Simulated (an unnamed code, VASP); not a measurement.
**TaC in two plane-wave programs**

Wanted: the spread between two codes on one cell, functional and k mesh. The cell is taken from a series of runs on this material, whose earlier steps may have relaxed, scaled, displaced or heated it; both programs get it as it stands.

Calculated with the unnamed code; plane waves, with VASP 6.6.1 beside it; PBEsol.

## (1) Starting point

The structure is cubic, space group Fm-3m (No. 225). Conventional cell: a = 4.286 Å, b = 4.286 Å, c = 4.286 Å, α = 90.00°, β = 90.00°, γ = 90.00°. Nearest to C lie 6 Ta at 2.14 Å. Nearest to Ta lie 6 C at 2.14 Å. Farther neighbours are not listed.

Coordinates:

```xyz
2
Lattice="0.0000 2.1432 2.1432 2.1432 0.0000 2.1432 2.1432 2.1432 0.0000" Properties=species:S:1:pos:R:3 pbc="T T T"
C     2.1432    2.1432    2.1432
Ta    0.0000    0.0000    0.0000
```

## (2) VASP: zone-centre phonons, PBEsol, pair 1

Second derivatives magnify differences that forces hide, and they need a tight electronic threshold.

Lines of VASP's logs that name or quote its potential files are left out.

Input file INCAR:

```
SYSTEM = TaC
PREC = Accurate
ENCUT = 600
EDIFF = 1E-08
NELM = 120
ISMEAR = 1
SIGMA = 0.2
LREAL = .FALSE.
ALGO = Normal
GGA = PS
NBANDS = 13
LASPH = .TRUE.
LORBIT = 11
LWAVE = .FALSE.
LCHARG = .FALSE.
ISIF = 2
IBRION = 8
GGA_COMPAT = .FALSE.
KPAR = 2
```

Input file POSCAR:

```
TaC
1.0
    0.0000000000      2.1431560795      2.1431560795
    2.1431560795      0.0000000000      2.1431560795
    2.1431560795      2.1431560795      0.0000000000
C Ta
1 1
Direct
    0.5000000000      0.5000000000      0.5000000000
    0.0000000000      0.0000000000      0.0000000000
```

Input file KPOINTS:

```
Automatic mesh
0
Gamma
16 16 16
0 0 0
```

The projector-augmented-wave data sets are C and Ta_pv (PBE family, release 64).

Started as:

```sh
$ mpirun -np 2 vasp_std
```

Numbers of over 12 decimals in the logs are rounded to 6 here.

What it wrote:

```text
[banner, memory and clock lines left out]
running    2 mpi-ranks, on    1 nodes
 distrk:  each k-point on    1 cores,    2 groups
 distr:  one band on    1 cores,    1 groups

 POSCAR found type information on POSCAR C Ta
 POSCAR found :  2 types and       2 ions
|                                                                             |
|               ----> ADVICE to this user running VASP <----                  |
|                                                                             |
|     You enforced a specific xc type in the INCAR file but a different       |
|     [... a line on the potential file left out ...]
|     I HOPE YOU KNOW WHAT YOU ARE DOING!                                     |
|                                                                             |

 LDA part: xc-table for (Slater+PW92), standard interpolation
 POSCAR, INCAR and KPOINTS ok, starting setup
 FFT: planning ... GRIDC
 FFT: planning ... GRID_SOFT
 FFT: planning ... GRID
 WAVECAR not read
 entering main loop
       N       E                     dE             d eps       ncg     rms          rms(c)
DAV:   1     0.873916769746E+02    0.87392E+02   -0.88078E+03  3778   0.128E+03
DAV:   2    -0.235732154239E+02   -0.11096E+03   -0.10622E+03  4515   0.325E+02
DAV:   3    -0.264591773840E+02   -0.28860E+01   -0.28602E+01  4575   0.466E+01
DAV:   4    -0.264774531220E+02   -0.18276E-01   -0.18260E-01  4225   0.396E+00
DAV:   5    -0.264775638421E+02   -0.11072E-03   -0.11072E-03  4579   0.281E-01    0.309E+01
DAV:   6    -0.232878593676E+02    0.31897E+01   -0.76228E+00  4345   0.263E+01    0.123E+01
DAV:   7    -0.232596405860E+02    0.28219E-01   -0.40201E-01  4545   0.504E+00    0.730E+00
DAV:   8    -0.232323326654E+02    0.27308E-01   -0.65848E-02  4445   0.183E+00    0.117E+00
DAV:   9    -0.232283313658E+02    0.40013E-02   -0.10085E-02  4375   0.671E-01    0.101E-01
DAV:  10    -0.232283272845E+02    0.40813E-05   -0.47652E-04  4603   0.270E-01    0.329E-02
DAV:  11    -0.232283172187E+02    0.10066E-04   -0.21090E-05  4561   0.485E-02    0.753E-03
DAV:  12    -0.232283166820E+02    0.53666E-06   -0.28892E-06  4535   0.164E-02    0.235E-03
DAV:  13    -0.232283165295E+02    0.15256E-06   -0.13204E-07  4588   0.328E-03    0.208E-03
DAV:  14    -0.232283165250E+02    0.45350E-08   -0.20584E-08  3970   0.119E-03
   1 F= -.23228317E+02 E0= -.23228979E+02  d E =0.198852E-02
 Linear response reoptimize wavefunctions to high precision
DAV:   1    -0.232283165326E+02   -0.76045E-08   -0.96666E-10  3249   0.342E-04
DAV:   2    -0.232283165326E+02   -0.18190E-10   -0.12036E-10  2105   0.106E-04
 Linear response DOF=           2
 Linear response progress:
  Degree of freedom:   1/  2
       N       E                     dE             d eps       ncg     rms          rms(c)
RMM:   1    -0.128470047937E+00   -0.12847E+00    0.18275E-02 19820   0.227E+00
RMM:   2    -0.122362815934E+00    0.61072E-02   -0.36806E-03 15627   0.432E-01    0.169E-01
RMM:   3    -0.122624749684E+00   -0.26193E-03   -0.99897E-04 13683   0.202E-01    0.791E-02
RMM:   4    -0.123584969483E+00   -0.96022E-03   -0.53779E-04 14347   0.143E-01    0.168E-02
RMM:   5    -0.123627019985E+00   -0.42051E-04   -0.19993E-05 16233   0.351E-02    0.392E-03
RMM:   6    -0.123645899003E+00   -0.18879E-04   -0.16690E-06 16789   0.772E-03    0.134E-03
RMM:   7    -0.123637847300E+00    0.80517E-05   -0.14843E-07 16434   0.217E-03    0.225E-04
RMM:   8    -0.123640396214E+00   -0.25489E-05   -0.33900E-08 16755   0.705E-04    0.110E-04
RMM:   9    -0.123639124938E+00    0.12713E-05    0.16448E-08 16318   0.274E-04    0.140E-05
RMM:  10    -0.123639062047E+00    0.62890E-07   -0.12807E-08 18325   0.825E-05    0.797E-06
RMM:  11    -0.123639119835E+00   -0.57788E-07   -0.75401E-09 17180   0.262E-05    0.297E-06
RMM:  12    -0.123639135686E+00   -0.15851E-07   -0.64722E-11 16725   0.105E-05    0.118E-06
RMM:  13    -0.123639136855E+00   -0.11689E-08    0.39602E-11 10729   0.352E-06    0.738E-07
 first order change of Fermi-energy   0.20478E-03
 force on displaced ion       1 direction 1 : -19.321   0.000   0.000
 Linear response progress:
  Degree of freedom:   2/  2
       N       E                     dE             d eps       ncg     rms          rms(c)
RMM:   1    -0.136266526439E+00   -0.13627E+00    0.10796E+01  9416   0.261E+01
RMM:   2    -0.166129077690E+00   -0.29863E-01   -0.25275E-02 13836   0.153E+00    0.124E-01
RMM:   3    -0.165189149925E+00    0.93993E-03   -0.19468E-03 16508   0.356E-01    0.624E-02
RMM:   4    -0.164420592960E+00    0.76856E-03   -0.25740E-04 17503   0.129E-01    0.202E-02
RMM:   5    -0.164193798272E+00    0.22679E-03   -0.22752E-05 18006   0.295E-02    0.480E-03
RMM:   6    -0.164177046559E+00    0.16752E-04   -0.44018E-06 17291   0.101E-02    0.988E-04
RMM:   7    -0.164174780350E+00    0.22662E-05   -0.15653E-06 18480   0.313E-03    0.304E-04
RMM:   8    -0.164175486440E+00   -0.70609E-06   -0.59226E-07 18311   0.123E-03    0.110E-04
RMM:   9    -0.164176673231E+00   -0.11868E-05   -0.44367E-07 17390   0.583E-04    0.252E-05
RMM:  10    -0.164176815819E+00   -0.14259E-06   -0.10099E-07 18947   0.276E-04    0.142E-05
RMM:  11    -0.164176952693E+00   -0.13687E-06   -0.11507E-07 18842   0.141E-04    0.157E-06
RMM:  12    -0.164176957186E+00   -0.44930E-08   -0.41068E-08 18652   0.749E-05    0.177E-06
 first order change of Fermi-energy   0.90456E-04
 force on displaced ion       2 direction 1 : -19.322   0.000   0.000
 Linear response finished
```

Parts of OUTCAR (step 2):

```text
ion  position               nearest neighbor table
   1  0.500  0.500  0.500-   2 2.14   2 2.14   2 2.14   2 2.14   2 2.14   2 2.14
   2  0.000  0.000  0.000-   1 2.14   1 2.14   1 2.14   1 2.14   1 2.14   1 2.14

  LATTYP: Found a face centered cubic cell.
 ALAT       =     4.2863121590

 Subroutine GETGRP returns: Found 48 space group operations
 (whereof 48 operations were pure point group operations)

The static configuration has the point symmetry O_h .

 Found    145 irreducible k-points:

   k-points           NKPTS =    145   k-points in BZ     NKDIM =    145   number of bands    NBANDS=     13

   dimension x,y,z NGX =    24 NGY =   24 NGZ =   24
   dimension x,y,z NGXF=    48 NGYF=   48 NGZF=   48

   ENCUT  =  600.0 eV  44.10 Ry    6.64 a.u.   6.05  6.05  6.05*2*pi/ulx,y,z

   NELECT =      15.0000    total number of electrons

 k-points in reciprocal lattice and weights: Automatic mesh
   0.00000000  0.00000000  0.00000000       0.000
   0.06250000  0.00000000  0.00000000       0.002
   0.12500000  0.00000000  0.00000000       0.002
   0.18750000  0.00000000  0.00000000       0.002
   0.25000000  0.00000000  0.00000000       0.002
   0.31250000  0.00000000  0.00000000       0.002
   0.37500000  0.00000000  0.00000000       0.002
   0.43750000  0.00000000  0.00000000       0.002
   0.50000000  0.00000000  0.00000000       0.001
[...]
-0.31250000  0.50000000  0.18750000       0.003
  -0.25000000  0.50000000  0.25000000       0.001

 average (electrostatic) potential at core
       1 -45.6982       2 -33.3805

  Total        5.7251811      5.7251811      5.7251811      0.0000000     -0.0000000      0.0000000
  in kB      465.9168445    465.9168445    465.9168445      0.0000000     -0.0000000      0.0000000
  external PRESSURE =     465.9168445 kB  Pullay stress =       0.0000000 kB

  energy-cutoff  :      600.00
  volume of cell :       19.69
      direct lattice vectors                 reciprocal lattice vectors
     0.000000000  2.143156080  2.143156080    -0.233300787  0.233300787  0.233300787
     2.143156080  0.000000000  2.143156080     0.233300787 -0.233300787  0.233300787
     2.143156080  2.143156080  0.000000000     0.233300787  0.233300787 -0.233300787

 POSITION                                       TOTAL-FORCE (eV/Angst)
 -----------------------------------------------------------------------------------
      2.14316      2.14316      2.14316         0.000000      0.000000      0.000000
      0.00000      0.00000      0.00000        -0.000000     -0.000000     -0.000000
 -----------------------------------------------------------------------------------
    total drift:                                0.000000     -0.000000     -0.000000

 Eigenvectors and eigenvalues of the dynamical matrix
 ----------------------------------------------------

   1 f  =   20.475512 THz   128.651435 2PiTHz  682.989560 cm-1    84.679875 meV
             X         Y         Z           dx          dy          dz
      2.143156  2.143156  2.143156     0.000000    0.968376    0.000000
      0.000000  0.000000  0.000000     0.000000   -0.249495    0.000000

   2 f  =   20.475512 THz   128.651435 2PiTHz  682.989560 cm-1    84.679875 meV
             X         Y         Z           dx          dy          dz
      2.143156  2.143156  2.143156     0.968376    0.000000    0.000000
      0.000000  0.000000  0.000000    -0.249495    0.000000    0.000000

   3 f  =   20.475512 THz   128.651435 2PiTHz  682.989560 cm-1    84.679875 meV
             X         Y         Z           dx          dy          dz
      2.143156  2.143156  2.143156     0.000000    0.000000    0.968376
      0.000000  0.000000  0.000000     0.000000    0.000000   -0.249495

   4 f/i=    0.000062 THz     0.000392 2PiTHz    0.002082 cm-1     0.000258 meV
             X         Y         Z           dx          dy          dz
      2.143156  2.143156  2.143156    -0.249495    0.000000    0.000000
      0.000000  0.000000  0.000000    -0.968376    0.000000    0.000000

   5 f/i=    0.000062 THz     0.000392 2PiTHz    0.002082 cm-1     0.000258 meV
             X         Y         Z           dx          dy          dz
      2.143156  2.143156  2.143156     0.000000    0.000000   -0.249495
      0.000000  0.000000  0.000000     0.000000    0.000000   -0.968376

   6 f/i=    0.000062 THz     0.000392 2PiTHz    0.002082 cm-1     0.000258 meV
             X         Y         Z           dx          dy          dz
      2.143156  2.143156  2.143156     0.000000   -0.249495    0.000000
      0.000000  0.000000  0.000000     0.000000   -0.968376    0.000000

 ELASTIC MODULI CONTR FROM IONIC RELAXATION (kBar)
 Direction    XX          YY          ZZ          XY          YZ          ZX
 --------------------------------------------------------------------------------
 XX           0.0000      0.0000      0.0000      0.0000      0.0000      0.0000
 YY           0.0000      0.0000      0.0000      0.0000      0.0000      0.0000
 ZZ           0.0000      0.0000      0.0000      0.0000      0.0000      0.0000
 XY           0.0000      0.0000      0.0000      0.0000      0.0000      0.0000
 YZ           0.0000      0.0000      0.0000      0.0000      0.0000      0.0000
 ZX           0.0000      0.0000      0.0000      0.0000      0.0000      0.0000
 --------------------------------------------------------------------------------
```

## (3) the unnamed code: zone-centre phonons, PBEsol, pair 1

The unnamed code runs on its PAW soft_1 files.

The same cell, functional, mesh and smearing now go to the unnamed code, which takes its cutoff from its data sets.

Input file input.yaml:

```yaml
crystal:
  lattice:
    - [0.0, 2.1431560795, 2.1431560795]
    - [2.1431560795, 0.0, 2.1431560795]
    - [2.1431560795, 2.1431560795, 0.0]
  atoms:
    - { symbol: C, position: [0.5, 0.5, 0.5] }
    - { symbol: Ta, position: [0.0, 0.0, 0.0] }
kpoints:
  mp_grid: { grid: [16, 16, 16] }
hamiltonian:
  xc: pbesol
  pseudopotentials: { kind: paw, paw: { folder: soft_1 }, xc_functional: pbe }
scf:
  occupations: { method: methfessel_paxton, width: 0.2 }
output:
  eigenvalues: true
phonons:
  method: dfpt
```

Started as:

```sh
$ dft run input.yaml --threads 4 --pin off --max-ram 10240MiB --backend cpu --events-out ev --progress --plain --runs-dir out
```

What it wrote:

```text
Engine: dft, x86_64-unknown-linux-gnu
Pseudopotentials: kind: paw
Pseudopotential: C, paw, valence charge 4, recommended cutoff 420 eV (normal), soft_1/C.paw
Pseudopotential: Ta, paw, valence charge 13, recommended cutoff 420 eV (normal), soft_1/Ta.paw
Functional definition: PBEsol
  exchange = pbesol_x
  correlation = pbesol_c
Crystal: 2 atoms, lattice volume = 19.688 Å³
Basis set: ecut = 420 eV, 387 PW (Γ), exchange–correlation on 48×48×48 points (8 copies of the dense FFT grid, shifted against one another)
Bands: 13, of which v1, the nominal top of the filled ones, is band 9 counted from 1 (8 counted from 0)
Symmetry: 48 space group operations
k-points: 349 of 4096 (irreducible under 8 space group operations, time reversal used)
Non-local potential: C, projectors of the file, l = 0: 2, l = 1: 2, l = 2: 1
Non-local potential: Ta, projectors of the file, l = 0: 3, l = 1: 2, l = 2: 2, l = 3: 1
PAW form: soft (Blöchl's): semilocal exchange-correlation on the pseudo side does not see the compensation charge
PAW frozen core: C, regenerated for the run's functional, and the local potential with it (the file was generated under x = pbe(κ = 0.804, μ = 0.219515), c = pbe(β = 0.066725))
PAW frozen core: Ta, regenerated for the run's functional, and the local potential with it (the file was generated under x = pbe(κ = 0.804, μ = 0.219515), c = pbe(β = 0.066725))
PAW one-centre angular grid: C, 110 points (default); XC on 64 Gauss nodes
PAW one-centre angular grid: Ta, 590 points (default); XC on 64 Gauss nodes
Initial density: superposition of atomic densities (chi_scale 0.1, normalization cell, long waves kept (reshape's long-wave potential 0.00 eV rms))
Initial wavefunctions: pseudopotential atomic-orbital guess
Functional: x = pbesol(κ = 0.804, μ = 0.123457), c = pbesol(β = 0.046)
SCF iter   1: F=—  HF=-10056.126047 eV  |F-HF|=—  |Δ(HF+E_count)|=         —  Δρ=1.17e-1  dr2=3.52e0  ethr=3.10e-3  ⟨swp⟩=5.0  Hψ=21925  notcnv=0
preconditioner: auto → none  [metal: Δε(μ)=0.038 eV  Ē_g=12.130 eV  σ=0.200 eV  W_gap=0.16  n_scr=8 (ndim 8)  ℏωp=25.1 eV  f_vac=0.000  D(μ)=0.64/eV (n_scr^D=0)  sad-step TF]
SCF iter   2: F=—  HF=-10055.647056 eV  |F-HF|=—  |Δ(HF+E_count)|=   4.79e-1  S|Δr|=    0.00e0  Δρ=8.08e-2  dr2=1.69e0  ethr=3.10e-3  ⟨swp⟩=5.0  Hψ=34851  notcnv=0
automatic band count: the SCF goes on with 17 bands, as 13 were too few: they end inside the smearing window of the response
SCF iter   3: F=—  HF=-10055.179821 eV  |F-HF|=—  |Δ(HF+E_count)|=   4.67e-1  S|Δr|=    0.00e0  Δρ=4.82e-3  dr2=2.49e-3  ethr=3.10e-3  ⟨swp⟩=2.0  Hψ=10696  notcnv=0  defer=1004
SCF iter   4: F=—  HF=-10055.180356 eV  |F-HF|=—  |Δ(HF+E_count)|=   5.35e-4  S|Δr|=    0.00e0  Δρ=7.13e-4  dr2=6.11e-5  ethr=1.47e-5  ⟨swp⟩=2.8  Hψ=8193  notcnv=0  defer=1002
SCF iter   5: F=—  HF=-10055.180374 eV  |F-HF|=—  |Δ(HF+E_count)|=   1.83e-5  S|Δr|=    0.00e0  Δρ=7.63e-5  dr2=2.72e-7  ethr=3.60e-7  ⟨swp⟩=2.1  Hψ=7441  notcnv=0  defer=1002
SCF iter   6: F=—  HF=-10055.180378 eV  |F-HF|=—  |Δ(HF+E_count)|=   3.51e-6  S|Δr|=    0.00e0  Δρ=7.16e-6  dr2=3.50e-9  ethr=1.60e-9  ⟨swp⟩=2.3  Hψ=7354  notcnv=0  defer=1002
SCF iter   7: F=—  HF=-10055.180378 eV  |F-HF|=—  |Δ(HF+E_count)|=  8.93e-10  S|Δr|=    0.00e0  Δρ=5.96e-7  dr2=3.49e-11  ethr=2.06e-11  ⟨swp⟩=1.6  Hψ=5509  notcnv=0  defer=1002
SCF iter   8: F=-10055.180378 eV  HF=-10055.180378 eV  |F-HF|=3.64e-12  |Δ(HF+E_count)|=    0.00e0  S|Δr|=    0.00e0  Δρ=4.37e-8  dr2=1.15e-13  ethr=1.00e-12  ⟨swp⟩=10.1  Hψ=26881  notcnv=0
SCF 1 converged in 8 iterations: F = -10055.180378 eV  dr2 = 1.15e-13
  greatest PAW one-centre occupation: 0.999 electrons in one spin orbital (limit 2), on the Ta atom at site 1 (counted from 0), in its partial waves of l = 0
DFPT response loops at Γ: preconditioner auto → Kerker (q_TF=auto, 2.662 Å⁻¹) (partly filled bands, converged f_vac=0.000); β = 1.00, the filter's whole step (`scf.mixing.beta` (0.50) is not read by the response loops under this deck's `scf.mixing.preconditioner`; to damp them name `kerker` or `kerker_dos`, under which they read `scf.mixing.beta`, and type it under 1.00, their step now; both keys bind the ground state too); Broyden in place of MSR1
SCF converged after 8 iterations
Stability not checked: this state was not tested for a lower state beside it, because cold or Methfessel-Paxton smearing, or corrected tetrahedra, fill the levels in a way that the test cannot read (fill_not_monotonic; see scf.lower_state_search)
Free energy (F): -10055.180378 eV
Harris-Foulkes:  -10055.180378 eV  (|F-HF|=3.64e-12)
Internal energy: -10055.182477 eV  (E = F + TS)
E sigma→0 (E₀):  -10055.180903 eV
Entropy (-TS):   0.002100 eV (1.050 meV/atom)
Fermi energy:    22.315516 eV
--- Per-component energies (eV) ---
  E_band       = -25.429874
  E_kinetic    = 490.104473
  E_local      = -475.390026  (includes V_loc(G=0)·N_el)
  E_nonlocal   = 15.959761
  E_hartree    = 177.358412
  E_xc         = -370.132832
  E_vxc        = -297.235042  (∫ρ·V_xc dr)
  E_paw        = -8278.208995  (= ΣΔE_a)
  E_vpaw       = -113.585958  (= ΣTr[D̂ρ^β])
  E_aug_tail   = 0.000096  (compensation charges beyond the density's cutoff)
  E_ewald      = -1615.108179
  E_core_change = 0.234813  (= ΣΔE_core)
  E_smearing   = 0.002100  (= −TS)
  E_closure    = 0.000000  (closes the sum)
  Σ components = -10055.180378   (vs F -10055.180378, Δ=0.00e0)
--- Band table (eV; the first three rows and the last of 349) ---
  k-point 0: bands = [... 5 lower, 20.7868, 20.7868, 20.7868, 21.8341, 21.8341, 21.8341, 23.1609, 23.1609, ... 4 higher]
  k-point 1: bands = [... 5 lower, 20.1591, 20.5447, 20.5447, 21.3948, 21.3948, 22.2291, 24.0967, 24.0967, ... 4 higher]
  k-point 2: bands = [... 5 lower, 19.0701, 19.6046, 19.6046, 21.5645, 21.5645, 22.7072, 25.6176, 25.6176, ... 4 higher]
  k-point 348: bands = [... 5 lower, 16.5635, 17.0806, 17.0806, 24.2125, 24.2125, 27.2902, 28.3480, 30.1801, ... 4 higher]
--- Phonons (Γ-DFPT): 2 representative perturbations + reference, on 349 of 4096 k-points (Σ response iterations 6) ---
  k mesh reduced under 8 symmetry operations, with k and −k counted as one. Each operation leaves every solved perturbation unchanged. A smaller set is not used because it would not reduce the number of displacements times k-points to solve
  ASR residual: 1.069e-5 → 0.000e0 eV/Å²; symmetrization residual: 3.657e-7 eV/Å²
  ASR residual per site (eV/Å²): 1.07e-5 1.45e-6
  Γ frequencies (cm⁻¹): 0.00 0.00 0.00 681.18 681.18 681.18
  non-analytic LO–TO correction: not included (Born effective charges unavailable; polar crystals: no LO–TO splitting at Γ)
```

Run time: 11 s. Hardware: 4 threads of Intel Xeon at 2.70GHz, shared host; peak memory 0.6 GiB.

The column dr2 measures how far the density is from self-consistency, as an energy; F and HF (Harris–Foulkes) agree once it is small.

## (4) Differences

Known differences besides the potentials themselves: the data sets hold 17 valence electrons in the unnamed code (on its PAW soft_1 files) and 15 in VASP; the cutoff is 420 eV in the unnamed code and 600 eV in VASP; the unnamed code makes its cores anew for this functional, VASP keeps those of its PBE data sets. Total energies have different zeros and are not compared.

Compared:

```tsv
quantity	unnamed code	VASP	difference
optical mode 1 to 3 (cm⁻¹)	681.2	683.0	-0.26 %
```

Modes are paired by rising frequency, not by their patterns, so a pair may set unlike modes beside each other; they are those without the splitting of longitudinal modes.

(Part 1 of 2 ends here.)

[Lines on the potential files, build, host, timing and source positions are cut from VASP's logs without a mark.]

[Logs are printed without paths, hosts, clocks, repeated set-up lines and the standing remarks that a program may print on its own settings, such as how far it seeks lower states.]

[Hosts, paths, dates, database ids (printed as entryN), source tags and the programs' standing remarks are cut or masked in the printed files.]

[VASP runs that did not converge can be left out without a line of their own.]
